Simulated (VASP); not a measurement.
# ZrSe2: band edges, masses and strain, part 6 of 11

The runs below take ZrSe2 at its given cell and follow the band edges through several levels. The start is a cell from a database of measured crystal structures.

VASP 6.6.1, plane waves and PAW; the level of theory is named at each step.

So far, least gap on mesh and path (eV): step 3 (bands on a dense mesh, PBE) 0.299; step 5 (bands with spin-orbit coupling, PBE, spin-orbit coupling) 0.161; step 8 (bands on the mesh of the strain series, PBE) 0.296.

The database entry behind the starting cell differs from later determinations by our own check (c about 0.8 % long), so it need not match the best structure at ambient conditions.

## Step 9: Strained cell, atoms relaxed, strain hydrostatic -0.5 %

Level of this step: PBE; plane waves and PAW (Zr_sv, Se) (VASP).

Strain can move atoms inside the cell where symmetry leaves them free, so a relaxation comes before the gap is read.

INCAR

```
SYSTEM = ZrSe2
PREC = Accurate
ENCUT = 400
EDIFF = 1E-06
NELM = 100
ISMEAR = 0
SIGMA = 0.02
LREAL = .FALSE.
ALGO = Normal
GGA = PE
NBANDS = 18
LASPH = .TRUE.
LORBIT = 11
LWAVE = .FALSE.
LCHARG = .FALSE.
KPAR = 4
IBRION = 2
NSW = 30
ISIF = 2
EDIFFG = -0.003
```

POSCAR

```
ZrSe2
1.0
    3.7790100000      0.0000000000      0.0000000000
   -1.8895050000      3.2727181800      0.0000000000
    0.0000000000      0.0000000000      6.1610400000
Zr Se
1 2
Direct
    0.0000000000      0.0000000000      0.0000000000
    0.3333330000      0.6666670000      0.2546983659
    0.6666670000      0.3333330000      0.7453016341
```

KPOINTS

```
Automatic mesh
0
Gamma
8 8 6
0 0 0
```

PAW data sets: Zr_sv and Se (PBE family, release 64).

Launch:

```bash
mpirun -np 4 vasp_std
```

What it wrote:

```text
[... set-up lines as in an earlier step ...]
 entering main loop
       N       E                     dE             d eps       ncg     rms          rms(c)
DAV:   1     0.141261739735E+03    0.14126E+03   -0.10143E+04  1800   0.992E+02
DAV:   2    -0.133550153705E+02   -0.15462E+03   -0.15196E+03  2370   0.253E+02
DAV:   3    -0.210253523525E+02   -0.76703E+01   -0.76387E+01  2888   0.511E+01
DAV:   4    -0.211546123881E+02   -0.12926E+00   -0.12909E+00  2562   0.619E+00
DAV:   5    -0.211577462141E+02   -0.31338E-02   -0.31329E-02  2694   0.720E-01    0.132E+01
DAV:   6    -0.196188008895E+02    0.15389E+01   -0.55461E+00  2032   0.128E+01    0.531E+00
DAV:   7    -0.195631859045E+02    0.55615E-01   -0.44060E-01  2212   0.366E+00    0.264E+00
DAV:   8    -0.195619945021E+02    0.11914E-02   -0.91016E-02  2392   0.178E+00    0.480E-01
DAV:   9    -0.195629780008E+02   -0.98350E-03   -0.10359E-02  2128   0.707E-01    0.241E-01
DAV:  10    -0.195632649710E+02   -0.28697E-03   -0.88598E-04  2586   0.230E-01    0.941E-02
DAV:  11    -0.195632449371E+02    0.20034E-04   -0.32171E-05  2292   0.376E-02    0.256E-02
DAV:  12    -0.195632552851E+02   -0.10348E-04   -0.25541E-05  2000   0.305E-02    0.893E-03
DAV:  13    -0.195632561491E+02   -0.86408E-06   -0.10075E-06  1660   0.581E-03
   1 F= -.19563256E+02 E0= -.19563256E+02  d E =-.195633E+02
 curvature:   0.00 expect dE= 0.000E+00 dE for cont linesearch  0.000E+00
 trial: gam= 0.00000 g(F)=  0.254E-02 g(S)=  0.000E+00 ort = 0.000E+00 (trialstep = 0.100E+01)
 search vector abs. value=  0.254E-02
 bond charge predicted
       N       E                     dE             d eps       ncg     rms          rms(c)
DAV:   1    -0.195648713611E+02   -0.16161E-02   -0.10667E-01  1812   0.143E+00    0.159E-01
DAV:   2    -0.195651533520E+02   -0.28199E-03   -0.38202E-03  2136   0.291E-01    0.729E-02
DAV:   3    -0.195651477658E+02    0.55862E-05   -0.42953E-05  2646   0.390E-02    0.433E-02
DAV:   4    -0.195651446581E+02    0.31077E-05   -0.17228E-05  2088   0.226E-02    0.451E-03
DAV:   5    -0.195651442594E+02    0.39871E-06   -0.36915E-06  1964   0.109E-02
   2 F= -.19565144E+02 E0= -.19565144E+02  d E =-.188811E-02
 trial-energy change:   -0.001888  1 .order   -0.001893   -0.002536   -0.001250
 step:   2.0149(harm=  1.9714)  dis= 0.01576  next Energy=   -19.565774 (dE=-0.252E-02)
 bond charge predicted
       N       E                     dE             d eps       ncg     rms          rms(c)
DAV:   1    -0.195654716430E+02   -0.32698E-03   -0.10974E-01  1810   0.145E+00    0.162E-01
DAV:   2    -0.195657621108E+02   -0.29047E-03   -0.39420E-03  2126   0.295E-01    0.733E-02
DAV:   3    -0.195657562588E+02    0.58519E-05   -0.44190E-05  2646   0.395E-02    0.434E-02
DAV:   4    -0.195657531090E+02    0.31499E-05   -0.17712E-05  2086   0.228E-02    0.449E-03
DAV:   5    -0.195657527055E+02    0.40347E-06   -0.40876E-06  1964   0.115E-02
   3 F= -.19565753E+02 E0= -.19565753E+02  d E =-.249656E-02
 curvature:  -0.98 expect dE=-0.841E-06 dE for cont linesearch -0.841E-06
 trial: gam= 0.00000 g(F)=  0.855E-06 g(S)=  0.000E+00 ort =-0.466E-04 (trialstep = 0.120E+01)
 search vector abs. value=  0.855E-06
 reached required accuracy - stopping structural energy minimisation
```

It took 17 s on 4 MPI ranks of Intel Xeon 6975P-C (Granite Rapids), shared host; peak memory 0.76 GiB; 54 s of CPU time.

OUTCAR, selected parts (step 9):

```text
   ENCUT  =  400.0 eV  29.40 Ry    5.42 a.u.   6.16  6.16 10.05*2*pi/ulx,y,z

   NELECT =      24.0000    total number of electrons

 E-fermi :   4.5699

 k-point     1 :       0.0000    0.0000    0.0000
  band No.  band energies     occupation
    ...
      8       1.8012      2.00000
      9       1.8012      2.00000
     10       4.4066      2.00000
     11       4.4066      2.00000
     12       4.4546      2.00000
     13       5.4853      0.00000
     14       5.4853      0.00000
     15       5.8695      0.00000
     16       8.5863      0.00000
     17       8.5863      0.00000
    ...

  Total        0.4781940      0.4781939      0.7747616      0.0000000      0.0000000      0.0000000
  in kB       10.0548136     10.0548106     16.2906332      0.0000000      0.0000000      0.0000000
  external PRESSURE =      12.1334192 kB  Pullay stress =       0.0000000 kB

 POSITION                                       TOTAL-FORCE (eV/Angst)
 -----------------------------------------------------------------------------------
      0.00000      0.00000      0.00000         0.000000      0.000000      0.000000
     -0.00000      2.18181      1.58497        -0.000000      0.000000     -0.002977
      1.88951      1.09090      4.57607         0.000000     -0.000000      0.002977
 -----------------------------------------------------------------------------------
    total drift:                               -0.000000     -0.000000      0.000000

  FREE ENERGIE OF THE ION-ELECTRON SYSTEM (eV)
  ---------------------------------------------------
  free  energy   TOTEN  =       -19.5657527055 eV

  energy  without entropy=      -19.5657527055  energy(sigma->0) =      -19.56575271

[... 4 parts as in an earlier step ...]

[... 13 further parts left out ...]
```

Relaxation path:

```tsv
step	energy less that of the first step (eV)	largest force (eV/Å)
1	0.0000	0.1621
2	-0.0019	0.0799
3	-0.0025	0.0030
```

The atoms that moved most (Å):

```tsv
atom	dx	dy	dz	length
Se3	0.000	0.000	-0.016	0.016
Se2	0.000	0.000	0.016	0.016
```

The relaxed structure:

```xyz
3
Lattice="3.7790 0.0000 0.0000 -1.8895 3.2727 0.0000 0.0000 0.0000 6.1610" Properties=species:S:1:pos:R:3 pbc="T T T"
Zr    0.0000    0.0000    0.0000
Se    0.0000    2.1818    1.5850
Se    1.8895    1.0909    4.5761
```

Numbers from this step:

| Quantity | Value |
| --- | --- |
| SCF cycles | 23 |
| bands | 18 |
| Fermi energy | 4.570 eV |
| pressure | 1.213 GPa |
| valence top at k | 0, 0, 0 |
| gap on the k-mesh | 0.2311 eV |
| least direct gap on the k-mesh | 1.031 eV |

The relaxation ends 0.8 meV an atom lower, with a largest force of 0.0030 eV/Å.

## Step 10: Bands of the strained cell, strain hydrostatic -0.5 %

The gap is read at the strained, relaxed geometry.

INCAR: that of step 9 with these lines changed.

```diff
@@ -10,3 +10,3 @@
 GGA = PE
-NBANDS = 18
+NBANDS = 25
 LASPH = .TRUE.
@@ -16,5 +16,2 @@
 KPAR = 4
-IBRION = 2
-NSW = 30
 ISIF = 2
-EDIFFG = -0.003
```

POSCAR

```
ZrSe2
1.0
    3.7790100000      0.0000000000      0.0000000000
   -1.8895050000      3.2727181800      0.0000000000
    0.0000000000      0.0000000000      6.1610400000
Zr Se
1 2
Direct
    0.0000000000      0.0000000000      0.0000000000
    0.3333330000      0.6666670000      0.2572560892
    0.6666670000      0.3333330000      0.7427439108
```

KPOINTS is that of step 9.

KPOINTS_OPT

```
Line mode
16
Line-mode
Reciprocal
  0.00000000   0.00000000   0.00000000 GAMMA
  0.50000000   0.00000000   0.00000000 M

  0.50000000   0.00000000   0.00000000 M
  0.33333333   0.33333333   0.00000000 K

  0.33333333   0.33333333   0.00000000 K
  0.00000000   0.00000000   0.00000000 GAMMA

  0.00000000   0.00000000   0.00000000 GAMMA
  0.00000000   0.00000000   0.50000000 A

  0.00000000   0.00000000   0.50000000 A
  0.50000000   0.00000000   0.50000000 L

  0.50000000   0.00000000   0.50000000 L
  0.33333333   0.33333333   0.50000000 H

  0.33333333   0.33333333   0.50000000 H
  0.00000000   0.00000000   0.50000000 A

  0.50000000   0.00000000   0.50000000 L
  0.50000000   0.00000000   0.00000000 M

  0.33333333   0.33333333   0.00000000 K
  0.33333333   0.33333333   0.50000000 H
```

Launch:

```bash
mpirun -np 4 vasp_std
```

What it wrote:

```text
[... set-up lines as in an earlier step ...]
 entering main loop
       N       E                     dE             d eps       ncg     rms          rms(c)
DAV:   1     0.129554484107E+03    0.12955E+03   -0.97439E+03  2508   0.715E+02
DAV:   2    -0.137451613412E+02   -0.14330E+03   -0.13847E+03  3121   0.198E+02
DAV:   3    -0.210303623955E+02   -0.72852E+01   -0.72118E+01  3876   0.389E+01
DAV:   4    -0.211740843712E+02   -0.14372E+00   -0.14352E+00  3256   0.476E+00
DAV:   5    -0.211756204279E+02   -0.15361E-02   -0.15359E-02  3459   0.466E-01    0.129E+01
DAV:   6    -0.196319835762E+02    0.15436E+01   -0.41911E+00  2653   0.922E+00    0.519E+00
DAV:   7    -0.195674184761E+02    0.64565E-01   -0.28804E-01  2795   0.265E+00    0.267E+00
DAV:   8    -0.195647975306E+02    0.26209E-02   -0.64377E-02  3138   0.133E+00    0.467E-01
DAV:   9    -0.195654702347E+02   -0.67270E-03   -0.81270E-03  2828   0.507E-01    0.224E-01
DAV:  10    -0.195657483087E+02   -0.27807E-03   -0.66250E-04  3098   0.156E-01    0.845E-02
DAV:  11    -0.195657337758E+02    0.14533E-04   -0.45998E-05  3044   0.327E-02    0.249E-02
DAV:  12    -0.195657514919E+02   -0.17716E-04   -0.22016E-05  2742   0.231E-02    0.729E-03
DAV:  13    -0.195657522169E+02   -0.72503E-06   -0.92389E-07  2847   0.433E-03
   1 F= -.19565752E+02 E0= -.19565752E+02  d E =-.265755E-11
 Start KPOINTS_OPT (optional k-point list driver)
k-point batch [1-50\144]
       N       E                     dE             ncg
DAV:   1    -0.424323741190E+04   -0.27869E+05     2516
DAV:   2    -0.114624743084E+05   -0.72192E+04     3132
DAV:   3    -0.118182685431E+05   -0.35579E+03     3822
DAV:   4    -0.118261577593E+05   -0.78892E+01     3320
DAV:   5    -0.118262472262E+05   -0.89467E-01     3382
DAV:   6    -0.118262485728E+05   -0.13465E-02     3396
DAV:   7    -0.118262485954E+05   -0.22601E-04     2983
DAV:   8    -0.118262485960E+05   -0.65667E-06     2160
[...]
k-point batch [101-144\144]
       N       E                     dE             ncg
DAV:   1     0.506716531779E+03   -0.32759E+05     2248
DAV:   2    -0.553652985791E+04   -0.60432E+04     2732
DAV:   3    -0.584003115129E+04   -0.30350E+03     3380
DAV:   4    -0.584718026540E+04   -0.71491E+01     2837
DAV:   5    -0.584727511015E+04   -0.94845E-01     2988
DAV:   6    -0.584727652704E+04   -0.14169E-02     2895
DAV:   7    -0.584727654934E+04   -0.22298E-04     2626
DAV:   8    -0.584727655004E+04   -0.70436E-06     1931
```

It took 27 s on 4 MPI ranks; peak memory 0.93 GiB; 88 s of CPU time.

From OUTCAR (step 10):

```text
   NELECT =      24.0000    total number of electrons

 E-fermi :   4.6024

 k-point     1 :       0.0000    0.0000    0.0000
  band No.  band energies     occupation
    ...
      8       1.8011      2.00000
      9       1.8011      2.00000
     10       4.4064      2.00000
     11       4.4064      2.00000
     12       4.4544      2.00000
     13       5.4853      0.00000
     14       5.4853      0.00000
     15       5.8695      0.00000
     16       8.5862      0.00000
     17       8.5862      0.00000
    ...

  Total        0.4786895      0.4786893      0.7740009      0.0000000     -0.0000000      0.0000000
  in kB       10.0652320     10.0652291     16.2746396      0.0000000     -0.0000000      0.0000000
  external PRESSURE =      12.1350335 kB  Pullay stress =       0.0000000 kB

 POSITION                                       TOTAL-FORCE (eV/Angst)
 -----------------------------------------------------------------------------------
      0.00000      0.00000      0.00000         0.000000      0.000000      0.000000
     -0.00000      2.18181      1.58497        -0.000000     -0.000000     -0.002980
      1.88951      1.09090      4.57607         0.000000      0.000000      0.002980
 -----------------------------------------------------------------------------------
    total drift:                               -0.000000     -0.000000      0.000000

  FREE ENERGIE OF THE ION-ELECTRON SYSTEM (eV)
  ---------------------------------------------------
  free  energy   TOTEN  =       -19.5657522169 eV

  energy  without entropy=      -19.5657522169  energy(sigma->0) =      -19.56575222

[... 8 parts as in an earlier step ...]

[... 9 further parts left out ...]
```

Numbers from this step:

```yaml
scf_cycles: 13
bands: 25
fermi_energy: 4.602 eV
pressure: 1.214 GPa
least_gap_on_mesh_and_path: 0.2312 eV
least_direct_gap_on_mesh_and_path: 1.031 eV
```

The electronic bands at the labelled points (eV, zero at the valence-band top; v1 is the highest filled band, c1 the lowest empty one):

```tsv
point	v4	v3	v2	v1	c1	c2	c3	c4
Γ	-2.65	-0.05	-0.05	0.00	1.03	1.03	1.42	4.13
0.47 of the way	-2.58	-2.46	-1.06	-0.63	0.81	2.01	2.12	4.12
M	-2.76	-2.48	-2.27	-1.39	0.44	2.53	2.90	4.71
0.47 of the way	-2.62	-2.48	-2.39	-1.90	1.23	2.49	2.70	4.17
K	-3.61	-2.38	-2.38	-1.79	1.74	2.56	2.56	3.97
0.53 of the way	-2.95	-2.35	-1.73	-0.72	1.17	1.87	2.45	3.64
Γ	-2.65	-0.05	-0.05	0.00	1.03	1.03	1.42	4.13
0.47 of the way	-2.63	-0.99	-0.14	-0.14	1.02	1.02	1.72	4.32
A	-2.59	-2.24	-0.25	-0.25	1.00	1.00	1.84	4.58
0.53 of the way	-2.49	-2.32	-1.13	-1.09	0.69	2.21	2.61	3.74
L	-2.69	-2.62	-1.01	-1.01	0.23	2.52	2.88	4.31
0.47 of the way	-2.67	-2.60	-1.90	-1.36	0.89	2.46	2.61	4.11
H	-3.36	-2.50	-2.07	-2.07	1.80	2.09	2.09	4.86
0.47 of the way	-2.49	-2.04	-2.00	-1.15	1.43	1.58	2.82	3.89
A	-2.59	-2.24	-0.25	-0.25	1.00	1.00	1.84	4.58
jump to L	-2.69	-2.62	-1.01	-1.01	0.23	2.52	2.88	4.31
0.47 of the way	-2.61	-2.60	-1.55	-1.17	0.37	2.52	2.89	4.58
M	-2.76	-2.48	-2.27	-1.39	0.44	2.53	2.90	4.71
jump to K	-3.61	-2.38	-2.38	-1.79	1.74	2.56	2.56	3.97
0.47 of the way	-3.66	-2.24	-2.24	-2.07	1.77	2.32	2.32	4.36
H	-3.36	-2.50	-2.07	-2.07	1.80	2.09	2.09	4.86
```

Of the projections kept (Zr, Se), the largest for each band there; the rest of the weight can lie on other orbitals:

```tsv
point	v4	v3	v2	v1	c1	c2	c3	c4
Γ	Se 0.54	Se 0.98	Se 0.98	Se 0.99	Zr 0.95	Zr 0.95	Zr 0.86	Zr 0.57
M	Se 0.61	Se 0.57	Se 0.94	Se 0.95	Zr 0.76	Zr 0.99	Zr 0.94	Zr 0.81
K	Se 0.70	Se 0.74	Se 0.74	Se 0.92	Zr 0.94	Zr 0.78	Zr 0.78	Zr 0.82
Γ	Se 0.54	Se 0.98	Se 0.98	Se 0.99	Zr 0.95	Zr 0.95	Zr 0.86	Zr 0.57
A	Se 0.52	Se 0.98	Se 0.98	Se 0.98	Zr 0.95	Zr 0.95	Zr 0.77	Zr 0.57
L	Se 0.60	Se 0.65	Se 0.95	Se 0.95	Zr 0.84	Zr 0.99	Zr 0.95	Zr 0.70
```

Between step 8 and this run (strain hydrostatic -0.5 %) the value for the least gap on mesh and path moves from 0.296 eV to 0.231 eV.

## Step 11: Strained cell, atoms relaxed, strain hydrostatic 0.5 %

INCAR: that of step 10 with these lines changed.

```diff
@@ -10,3 +10,3 @@
 GGA = PE
-NBANDS = 25
+NBANDS = 18
 LASPH = .TRUE.
@@ -16,2 +16,5 @@
 KPAR = 4
+IBRION = 2
+NSW = 30
 ISIF = 2
+EDIFFG = -0.003
```

POSCAR

```
ZrSe2
1.0
    3.8169900000      0.0000000000      0.0000000000
   -1.9084950000      3.3056098200      0.0000000000
    0.0000000000      0.0000000000      6.2229600000
Zr Se
1 2
Direct
    0.0000000000      0.0000000000      0.0000000000
    0.3333330000      0.6666670000      0.2546983659
    0.6666670000      0.3333330000      0.7453016341
```

KPOINTS is that of step 10.

Launch:

```bash
mpirun -np 4 vasp_std
```

What it wrote:

```text
[... set-up lines as in an earlier step ...]
 entering main loop
       N       E                     dE             d eps       ncg     rms          rms(c)
DAV:   1     0.144402177025E+03    0.14440E+03   -0.10241E+04  1800   0.998E+02
DAV:   2    -0.129794434085E+02   -0.15738E+03   -0.15479E+03  2330   0.253E+02
DAV:   3    -0.211050326102E+02   -0.81256E+01   -0.80873E+01  2912   0.528E+01
DAV:   4    -0.212725501065E+02   -0.16752E+00   -0.16733E+00  2542   0.673E+00
[...]
DAV:  12    -0.195746272268E+02   -0.96836E-05   -0.22984E-05  1998   0.284E-02    0.899E-03
DAV:  13    -0.195746286309E+02   -0.14042E-05   -0.22871E-06  2172   0.864E-03    0.203E-03
DAV:  14    -0.195746286147E+02    0.16207E-07   -0.30744E-07  1188   0.301E-03
   1 F= -.19574629E+02 E0= -.19574629E+02  d E =-.195746E+02
[...]
2 F= -.19576298E+02 E0= -.19576298E+02  d E =-.166890E-02
[...]
3 F= -.19576926E+02 E0= -.19576926E+02  d E =-.229788E-02
[...]
4 F= -.19576931E+02 E0= -.19576931E+02  d E =-.230248E-02
[...]
reached required accuracy - stopping structural energy minimisation
```

Run time: 23 s. Hardware: 4 MPI ranks; peak memory 0.79 GiB; 72 s of CPU time.

OUTCAR, selected parts (step 11):

```text
  Total       -0.1611178     -0.1611177      0.5670116      0.0000000      0.0000000      0.0000000
  in kB       -3.2876411     -3.2876401     11.5699881      0.0000000      0.0000000      0.0000000
  external PRESSURE =       1.6649023 kB  Pullay stress =       0.0000000 kB

 POSITION                                       TOTAL-FORCE (eV/Angst)
 -----------------------------------------------------------------------------------
      3.81699      0.00000      0.00000        -0.000000      0.000000      0.000000
     -0.00000      2.20374      1.56980        -0.000000      0.000000     -0.000324
      1.90850      1.10187      4.65316         0.000000     -0.000000      0.000324
 -----------------------------------------------------------------------------------
    total drift:                                0.000000      0.000000     -0.000000

  FREE ENERGIE OF THE ION-ELECTRON SYSTEM (eV)
  ---------------------------------------------------
  free  energy   TOTEN  =       -19.5769310929 eV

  energy  without entropy=      -19.5769310929  energy(sigma->0) =      -19.57693109

[... 2 parts as in an earlier step ...]

[... 2 further parts left out ...]
[key lines of the parts left out:]
E-fermi :   4.3195
```

The steps of the relaxation:

```tsv
step	energy less that of the first step (eV)	largest force (eV/Å)
1	0.0000	0.1504
2	-0.0017	0.0785
3	-0.0023	0.0061
4	-0.0023	0.0003
```

The atoms that moved most (Å):

```tsv
atom	dx	dy	dz	length
Se2	0.000	0.000	-0.015	0.015
Se3	0.000	0.000	0.015	0.015
```

The relaxed structure:

```xyz
3
Lattice="3.8170 0.0000 0.0000 -1.9085 3.3056 0.0000 0.0000 0.0000 6.2230" Properties=species:S:1:pos:R:3 pbc="T T T"
Zr    0.0000    0.0000    0.0000
Se    0.0000    2.2037    1.5698
Se    1.9085    1.1019    4.6532
```

The relaxation ends 0.8 meV an atom lower, with a largest force of 3.2e-4 eV/Å.

(Part 6 of 11 ends here.)

[Lines on the potential files, build, host, timing and source positions are cut from VASP's logs without a mark.]

[Logs are printed without paths, hosts, clocks, repeated set-up lines and the standing remarks that a program may print on its own settings, such as how far it seeks lower states.]

[Hosts, paths, dates, database ids (printed as entryN), source tags and the programs' standing remarks are cut or masked in the printed files.]

[In band tables of VASP the shares of atoms and orbitals are scaled to a sum of 1 inside the atoms' spheres.]
